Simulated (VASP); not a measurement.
# CdBr2 (R-3m) in VASP: further runs

The runs below take CdBr2 through single point, with PBEsol.

All numbers are computed with VASP 6.6.1; they aren't measurements. Logs are shortened: lines on timing, memory, paths and dates and some standing lists are left out, and cuts for length are marked.

## 1. The cell of the first run

The structure is trigonal, space group R-3m (No. 166). The conventional cell has a = 3.970 Å, b = 3.970 Å, c = 39.321 Å, α = 90.00°, β = 90.00°, γ = 120.00°. Cd (site symmetry -3m) has 6 Br at 2.77 Å within 3.6 Å. Cd (site symmetry -3m) has 6 Br at 2.77 Å within 3.6 Å. Br (site symmetry 3m) has 3 Cd at 2.77 Å within 3.6 Å. Within 3.6 Å of Br (site symmetry 3m) lie 3 Cd at 2.77 Å.

## 2. Single point, PBEsol

File INCAR:

```
SYSTEM = CdBr2
PREC = Accurate
ENCUT = 520
EDIFF = 1E-6
ISMEAR = 0
SIGMA = 0.05
LREAL = .FALSE.
LASPH = .TRUE.
NELM = 100
ALGO = Normal
ISIF = 2
LWAVE = .FALSE.
LCHARG = .TRUE.
GGA = PS
LELF = .TRUE.
LVHAR = .TRUE.
NBANDS = 35
```

File KPOINTS:

```
Automatic mesh
0
G
  6 6 6
  0 0 0
```

File POSCAR:

```
CdBr2
1.0
    1.9847778235      1.1459120107     13.1068422035
   -1.9847778235      1.1459120107     13.1068422035
    0.0000000000     -2.2918240214     13.1068422035
Cd Br
2 4
Direct
    0.0000000000      0.0000000000      0.0000000000
    0.5000000000      0.5000000000      0.5000000000
    0.2061730237      0.2061730237      0.2061730237
    0.7938269763      0.7938269763      0.7938269763
    0.6271557769      0.6271557769      0.6271557769
    0.3728442231      0.3728442231      0.3728442231
```

Potentials or basis: VASP PAW PBE potentials, release 64 (Cd, Br).

The run is started by

```
cat potpaw_PBE.64/Cd/POTCAR potpaw_PBE.64/Br/POTCAR > POTCAR
mpirun -np 1 vasp_std > vasp.out
```

OUTCAR:

```text
SYSTEM = CdBr2
   PREC = Accurate
   ENCUT = 520
   EDIFF = 1E-6
   ISMEAR = 0
   LREAL = .FALSE.
   LASPH = .TRUE.
   NELM = 100
   ISIF = 2
   GGA = PS

 ion  position               nearest neighbor table
   1  0.000  0.000  0.000-   5 2.77   5 2.77   6 2.77   6 2.77   5 2.77   6 2.77
   2  0.500  0.500  0.500-   3 2.77   3 2.77   4 2.77   4 2.77   3 2.77   4 2.77
   3  0.206  0.206  0.206-   2 2.77   2 2.77   2 2.77
   4  0.794  0.794  0.794-   2 2.77   2 2.77   2 2.77
   5  0.627  0.627  0.627-   1 2.77   1 2.77   1 2.77
   6  0.373  0.373  0.373-   1 2.77   1 2.77   1 2.77

  LATTYP: Found a trigonal (rhomboedric) cell.
 ALAT       =    13.3057044117
 COS(alpha) =     0.9554981515

  Lattice vectors:

 A1 = (   1.9847778235,   1.1459120107,  13.1068422035)
 A2 = (  -1.9847778235,   1.1459120107,  13.1068422035)
 A3 = (   0.0000000000,  -2.2918240214,  13.1068422035)

Analysis of symmetry for initial positions (statically):
=====================================================================
 Subroutine PRICEL returns:
 Original cell was already a primitive cell.

 Routine SETGRP: Setting up the symmetry group for a
 trigonal (rhombohedral) supercell.

 Subroutine GETGRP returns: Found 12 space group operations
 (whereof 12 operations were pure point group operations)
 out of a pool of 12 trial point group operations.

The static configuration has the point symmetry D_3d.

Analysis of symmetry for dynamics (positions and initial velocities):
=====================================================================
 Subroutine PRICEL returns:
 Original cell was already a primitive cell.

 Routine SETGRP: Setting up the symmetry group for a
 trigonal (rhombohedral) supercell.

 Subroutine GETGRP returns: Found 12 space group operations
 (whereof 12 operations were pure point group operations)
 out of a pool of 12 trial point group operations.

The dynamic configuration has the point symmetry D_3d.

 Subroutine INISYM returns: Found 12 space group operations
 (whereof 12 operations are pure point group operations),
 and found     1 'primitive' translations

----------------------------------------------------------------------------------------

                                     Primitive cell

  volume of cell :     178.8597

  direct lattice vectors                    reciprocal lattice vectors
     1.984777823  1.145912011 13.106842203     0.251917365  0.145444559  0.025432009
[... 96 lines left out ...]
   EDIFFG = 0.1E-04   stopping-criterion for IOM
   NSW    =      0    number of steps for IOM
   IBRION =     -1    ionic relax: 0-MD 1-quasi-New 2-CG
   NFREE  =      0    steps in history (QN), initial steepest desc. (CG)
   ISIF   =      2    stress and relaxation
   ISYM   =      2    0-nonsym 1-usesym 2-fastsym
   POTIM  = 0.5000    time-step for ionic-motion
   TEBEG  =    0.0;   TEEND  =   0.0 temperature during run
   PSTRESS=    0.0 pullay stress
   NELECT =      52.0000    total number of electrons
   NUPDOWN=      -1.0000    fix difference up-down
   EMIN   =  10.00;   EMAX   =-10.00  energy-range for DOS
   EFERMI =   0.00;   METHOD = LEGACY
   ISMEAR =     0;   SIGMA  =   0.05  broadening in eV -4-tet -1-fermi 0-gaus
   EFERMI_NEDOS =   21; number of points for ismear=-14 and -15
   IALGO  =     38    algorithm
   IMIX   =      4    mixing-type and parameters
     AMIX     =   0.40;   BMIX     =  1.00
     AMIX_MAG =   1.60;   BMIX_MAG =  1.00
  volume/ion in A,a.u.               =      29.81       201.17
  Fermi-wavevector in a.u.,A,eV,Ry     =   1.084522  2.049450 16.003015  1.176188
  Thomas-Fermi vector in A             =   2.220614
   LORBIT       =      0    0 simple, 1 ext, 2 COOP (PROOUT), +10 PAW based schemes
   GGA     = PS    functional components
   LHFCALC =     F    Hartree Fock is set to
   AEXX    =    0.0000 exact exchange contribution
   IVDW    =     0    specifies the selected vdW correction
   LEPSILON=     F    determine dielectric tensor
   LRPA    =     F    only Hartree local field effects (RPA)
 non-spin polarized calculation
 Gauss-broadening in eV      SIGMA  =   0.05
  energy-cutoff  :      520.00
  volume of cell :      178.86
 maximum number of plane-waves:      4858
   NGX = 49   NGY = 49   NGZ = 49

 number of electron      52.0000007 magnetization

 Free energy of the ion-electron system (eV)
  ---------------------------------------------------
  ext. energy  EPLUGINS =         0.00000000
  ---------------------------------------------------
  free energy    TOTEN  =       -14.90081310 eV

  energy without entropy =      -14.90081310  energy(sigma->0) =      -14.90081310

 E-fermi :  -0.3076     XC(G=0):  -8.6965

 val. band max:       -0.5303938783   @ k =   0.0000   0.0000   0.0000
 cond. band min:       2.3191443783   @ k =   0.0000   0.0000   0.0000
 fundamental gap:      2.8495382566
 Fermi energy:        -0.3075621312

 k-point     1 :       0.0000    0.0000    0.0000
  band No.  band energies     occupation
      1     -14.3570      2.00000
      2     -14.2703      2.00000
      3     -13.8942      2.00000
      4     -13.7882      2.00000
      5      -7.4677      2.00000
      6      -7.4677      2.00000
[... 901 lines left out ...]
     34       7.9396      0.00000
     35       8.0787      0.00000

 [... further k-points ...]

------------------------ aborting loop because EDIFF is reached ----------------------------------------

  FORCE on cell =-STRESS in cart. coord.  units (eV):
  Direction    XX          YY          ZZ          XY          YZ          ZX
  --------------------------------------------------------------------------------------
  -------------------------------------------------------------------------------------
  Total        0.3000636      0.3000636      0.2658248      0.0000000     -0.0000000      0.0000000
  in kB        2.6878892      2.6878892      2.3811873      0.0000000     -0.0000000      0.0000000
  external PRESSURE =       2.5856552 kB  Pullay stress =       0.0000000 kB

 VOLUME and BASIS-vectors are now :
 -----------------------------------------------------------------------------
  energy-cutoff  :      520.00
  volume of cell :      178.86
      direct lattice vectors                 reciprocal lattice vectors
     1.984777823  1.145912011 13.106842203     0.251917365  0.145444559  0.025432009
    -1.984777823  1.145912011 13.106842203    -0.251917365  0.145444559  0.025432009
     0.000000000 -2.291824021 13.106842203     0.000000000 -0.290889117  0.025432009

 POSITION                                       TOTAL-FORCE (eV/Angst)
 -----------------------------------------------------------------------------------
      0.00000      0.00000      0.00000         0.000000      0.000000     -0.000000
      0.00000      0.00000     19.66026         0.000000      0.000000     -0.000000
      0.00000      0.00000      8.10683         0.000000     -0.000000      0.041885
      0.00000      0.00000     31.21369         0.000000     -0.000000     -0.041885
      0.00000      0.00000     24.66010         0.000000     -0.000000     -0.041856
      0.00000      0.00000     14.66043         0.000000      0.000000      0.041856
 -----------------------------------------------------------------------------------
    total drift:                                0.000000      0.000000      0.000000

  FREE ENERGIE OF THE ION-ELECTRON SYSTEM (eV)
  ---------------------------------------------------
  free  energy   TOTEN  =       -14.9008131042 eV

  energy  without entropy=      -14.9008131042  energy(sigma->0) =      -14.90081310
```

It took 25 min on 1 thread of Intel Xeon 6975P-C (Granite Rapids), shared host; peak memory 1.7 GiB.

What came out:

| Property | Result |
| --- | --- |
| Free energy | -14.9008 eV |
| Pressure | 0.3 GPa |
| Largest force | 0.042 eV/Å |
| Band gap on the k mesh | 2.85 eV |

Forces on the atoms (eV/Å):
```
Cd   0.000  0.000  0.000
Cd   0.000  0.000  0.000
Br   0.000  0.000  0.042
Br   0.000  0.000 -0.042
Br   0.000  0.000 -0.042
Br   0.000  0.000  0.042
```

Levels at points of the mesh, in eV from the valence-band top:
| k point | band 22 | band 23 | band 24 | band 25 | band 26 | band 27 | band 28 | band 29 | band 30 | band 31 |
| --- | --- | --- | --- | --- | --- | --- | --- | --- | --- | --- |
| (0.00, 0.00, 0.00) | -0.30 | -0.07 | -0.07 | 0.00 | 0.00 | 2.85 | 3.93 | 5.20 | 5.27 | 8.02 |
| (0.50, 0.00, 0.00) | -1.45 | -0.34 | -0.29 | -0.17 | -0.17 | 3.72 | 3.74 | 6.02 | 6.05 | 7.69 |
| (0.50, 0.50, 0.00) | -1.37 | -0.50 | -0.25 | -0.22 | -0.09 | 3.64 | 3.90 | 5.78 | 6.17 | 7.93 |
| (0.50, 0.50, 0.50) | -0.48 | -0.03 | -0.03 | -0.03 | -0.03 | 3.38 | 3.39 | 5.26 | 5.26 | 8.06 |

Caveat: the PAW data sets were made with another functional, which shifts forces and pressure a little. A k mesh can miss the band edges.

## 3. Single point, PBEsol

File INCAR:

```
PREC = Accurate
ENCUT = 520
EDIFF = 1E-7
ISMEAR = 0
SIGMA = 0.02
LREAL = False
LASPH = True
NELM = 100
ALGO = Normal
ISIF = 2
LWAVE = False
LCHARG = True
GGA = PS
LELF = True
LVHAR = True
NBANDS = 35
```

File KPOINTS:

```
Automatic mesh
0
Gamma
  6 6 6
```

POSCAR is that of step 2.

Potentials or basis: VASP PAW PBE potentials, release 64 (Cd, Br).

The run is started by

```
cat potpaw_PBE.64/Cd/POTCAR potpaw_PBE.64/Br/POTCAR > POTCAR
mpirun -np 1 vasp_std > vasp.out
```

Wall time 30 min (1 thread of Intel Xeon 6975P-C (Granite Rapids), shared host); peak memory 1.6 GiB.

It converged, with:

* Free energy: -14.9008 eV
* Pressure: 0.2 GPa
* Largest force: 0.042 eV/Å
* Band gap on the k mesh: 2.85 eV

Forces on the atoms (eV/Å):
```
Cd   0.000  0.000  0.000
Cd   0.000  0.000  0.000
Br   0.000  0.000  0.042
Br   0.000  0.000 -0.042
Br   0.000  0.000 -0.042
Br   0.000  0.000  0.042
```

Levels at points of the mesh, in eV from the valence-band top:
| k point | band 22 | band 23 | band 24 | band 25 | band 26 | band 27 | band 28 | band 29 | band 30 | band 31 |
| --- | --- | --- | --- | --- | --- | --- | --- | --- | --- | --- |
| (0.00, 0.00, 0.00) | -0.30 | -0.07 | -0.07 | 0.00 | 0.00 | 2.85 | 3.93 | 5.20 | 5.27 | 8.02 |
| (0.50, 0.00, 0.00) | -1.45 | -0.34 | -0.29 | -0.17 | -0.17 | 3.72 | 3.74 | 6.02 | 6.05 | 7.69 |
| (0.50, 0.50, 0.00) | -1.37 | -0.50 | -0.25 | -0.22 | -0.09 | 3.64 | 3.90 | 5.78 | 6.17 | 7.93 |
| (0.50, 0.50, 0.50) | -0.48 | -0.03 | -0.03 | -0.03 | -0.03 | 3.38 | 3.39 | 5.26 | 5.26 | 8.06 |

Caveat: the PAW data sets were made with another functional, which shifts forces and pressure a little. A k mesh can miss the band edges.
